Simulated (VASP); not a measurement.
# VASP 6.6.1 run: CaHN

INCAR

```
LASPH = .TRUE.
NELM = 120
LCHARG = .FALSE.
EDIFF = 1E-7
IBRION = -1
LREAL = .FALSE.
PREC = Accurate
ISMEAR = -1
SIGMA = 0.02
ENCUT = 520
ALGO = Conjugate
NSW = 0
LWAVE = .FALSE.
GGA = PE
ISIF = 2
NBANDS = 15
```

KPOINTS

```
KPOINTS created by Atomic Simulation Environment
0
Monkhorst-Pack
10 10 10
0 0 0
```

POSCAR

```
Ca H  N
 1.0000000000000000
    -1.7980553293999999    1.7980553293999999    2.8289453934000002
     1.7980553293999999   -1.7980553293999999    2.8289453934000002
     1.7244352757999999    1.7244352757999999   -2.8289453934000002
 Ca  H   N
   1   1   1
Cartesian
  0.0000000000000000 -0.0000000000000000  0.2968169004860164
 -0.0000000000000001  0.0000000000000001  3.6190420255824658
 -0.0000000000000000  0.0000000000000000  2.5907211366423040
```

The recommended PBE PAW datasets give the neutral cell 16 valence electrons.

Command

```
mpirun -np 1 vasp_std
```

OSZICAR

```
N       E                     dE             d eps       ncg     rms           ort
DAV:   1     0.104764188114E+03    0.10476E+03   -0.88993E+03  2475   0.110E+03
DAV:   2    -0.122299602932E+02   -0.11699E+03   -0.10935E+03  2475   0.278E+02
DAV:   3    -0.180497250056E+02   -0.58198E+01   -0.57686E+01  2475   0.588E+01
DAV:   4    -0.183842108456E+02   -0.33449E+00   -0.33437E+00  2475   0.117E+01
DAV:   5    -0.183864907050E+02   -0.22799E-02   -0.22798E-02  2475   0.115E+00
SDA:   6    -0.105403706346E+02    0.78461E+01   -0.22798E-02  2475   0.254E+02   0.000E+00
CGA:   7    -0.153783444233E+02   -0.48380E+01   -0.48292E+01  2475   0.955E+00  -0.322E+00
CGA:   8    -0.157384785335E+02   -0.36013E+00   -0.36116E+00  2475   0.387E+00  -0.821E-02
CGA:   9    -0.158335149265E+02   -0.95036E-01   -0.95227E-01  2475   0.432E-01  -0.412E-02
CGA:  10    -0.158483209086E+02   -0.14806E-01   -0.14802E-01  2475   0.753E-02   0.267E-04
...
CGA:  17    -0.158521279617E+02   -0.39683E-05   -0.38990E-05  2475   0.320E-05   0.843E-06
CGA:  18    -0.158521295664E+02   -0.16048E-05   -0.15640E-05  2475   0.163E-05   0.319E-06
CGA:  19    -0.158521305838E+02   -0.10174E-05   -0.10247E-05  2475   0.100E-05  -0.319E-07
SDA:  20    -0.158521309627E+02   -0.37891E-06   -0.37309E-06  2475   0.440E-06   0.290E-06
CGA:  21    -0.158521312161E+02   -0.25340E-06   -0.27565E-06  2475   0.249E-06  -0.844E-07
CGA:  22    -0.158521313424E+02   -0.12631E-06   -0.13498E-06  2475   0.246E-06  -0.308E-07
SDA:  23    -0.158521314501E+02   -0.10769E-06   -0.19227E-06  2475   0.663E-06  -0.178E-06
CGA:  24    -0.158521315618E+02   -0.11167E-06   -0.13650E-06  2475   0.830E-07   0.960E-07
SDA:  25    -0.158521315913E+02   -0.29509E-07   -0.32027E-07  2475   0.310E-07   0.247E-07
   1 F= -.15852132E+02 E0= -.15852132E+02  d E =-.129862E-13
```

From OUTCAR

```
k-points           NKPTS =    165   k-points in BZ     NKDIM =    165   number of bands    NBANDS=     15

   NELECT =      16.0000    total number of electrons

   dimension x,y,z NGX =    28 NGY =   28 NGZ =   28
   dimension x,y,z NGXF=    56 NGYF=   56 NGZF=   56

  energy-cutoff  :      520.00
  volume of cell :       35.09
      direct lattice vectors                 reciprocal lattice vectors
    -1.798055329  1.798055329  2.828945393     0.005935895  0.284014101  0.176744309
     1.798055329 -1.798055329  2.828945393     0.284014101  0.005935895  0.176744309
     1.724435276  1.724435276 -2.828945393     0.289949995  0.289949995  0.000000000

 k-points in reciprocal lattice and weights: KPOINTS created by Atomic Simulation Env
   0.05000000  0.05000000  0.05000000       0.004
   0.15000000  0.05000000  0.05000000       0.008
   0.25000000  0.05000000  0.05000000       0.008
   0.35000000  0.05000000  0.05000000       0.008
   0.45000000  0.05000000  0.05000000       0.008
  -0.45000000  0.05000000  0.05000000       0.008
  -0.35000000  0.05000000  0.05000000       0.008
  -0.25000000  0.05000000  0.05000000       0.008
   ...

 E-fermi :   3.2478

 k-point     1 :       0.0500    0.0500    0.0500
  band No.  band energies     occupation
      1     -36.2855      2.00000
      2     -17.3436      2.00000
      3     -17.2195      2.00000
      4     -17.1938      2.00000
      5     -11.4235      2.00000
      6      -1.1156      2.00000
      7       2.1101      2.00000
      8       2.5430      2.00000
      9       5.5247      0.00000
     10       7.2423      0.00000
     11       7.7985      0.00000
     12       8.2288      0.00000
     13       8.5912      0.00000
     14      10.1800      0.00000
     15      15.3333      0.00000

 k-point     2 :       0.1500    0.0500    0.0500
  band No.  band energies     occupation
      1     -36.2752      2.00000
      2     -17.4261      2.00000
      3     -17.2728      2.00000
      4     -17.1990      2.00000
      5     -11.2201      2.00000
      6      -1.4110      2.00000
      7       1.6203      2.00000
      8       2.3070      2.00000
      9       6.1415      0.00000
     10       7.2579      0.00000
     11       8.1737      0.00000
     12       8.4254      0.00000
     13       9.1437      0.00000
     14      10.7470      0.00000
     15      15.4719      0.00000

 k-point     3 :       0.2500    0.0500    0.0500
  band No.  band energies     occupation
      1     -36.2627      2.00000
      2     -17.5501      2.00000
      3     -17.3095      2.00000
      4     -17.1982      2.00000
      5     -10.9863      2.00000
      6      -1.7637      2.00000
      7       1.1539      2.00000
      8       2.0507      2.00000
      9       6.6199      0.00000
     10       7.6078      0.00000
     11       8.7616      0.00000
     12       8.9608      0.00000
     13       9.8620      0.00000
     14      11.0158      0.00000
     15      14.6486      0.00000

 ...

  Total        0.4517248      0.4517248      0.6607512      0.4602214      0.0000000      0.0000000
  in kB       20.6276601     20.6276601     30.1726921     21.0156513      0.0000000      0.0000000
  external PRESSURE =      23.8093375 kB  Pullay stress =       0.0000000 kB

 POSITION                                       TOTAL-FORCE (eV/Angst)
 -----------------------------------------------------------------------------------
      0.00000      0.00000      0.29682        -0.000000     -0.000000      0.017251
      0.00000      0.00000      3.61904        -0.000000     -0.000000      0.272334
      0.00000      0.00000      2.59072         0.000000      0.000000     -0.289585
 -----------------------------------------------------------------------------------
    total drift:                               -0.000000     -0.000000     -0.000038

  FREE ENERGIE OF THE ION-ELECTRON SYSTEM (eV)
  ---------------------------------------------------
  free  energy   TOTEN  =       -15.8521315913 eV

  energy  without entropy=      -15.8521315913  energy(sigma->0) =      -15.85213159
```

It converged. Results: gap between bands v and c on the k mesh 2.40 eV; least direct gap on the k mesh 2.40 eV; pressure 2.4 GPa; largest force 0.29 eV/Å. Band v is the last that the valence electrons fill when counted band by band, and c is the next.

The shifted mesh misses Γ, so a band edge there is missed.

On sound settings PBE gives a gap of 2.24 eV on its mesh and a pressure of 2.4 GPa for the intended cell.

The run took about 80 s on one core of a shared host (Intel Xeon Platinum 8488C) and held 0.31 GiB at most.
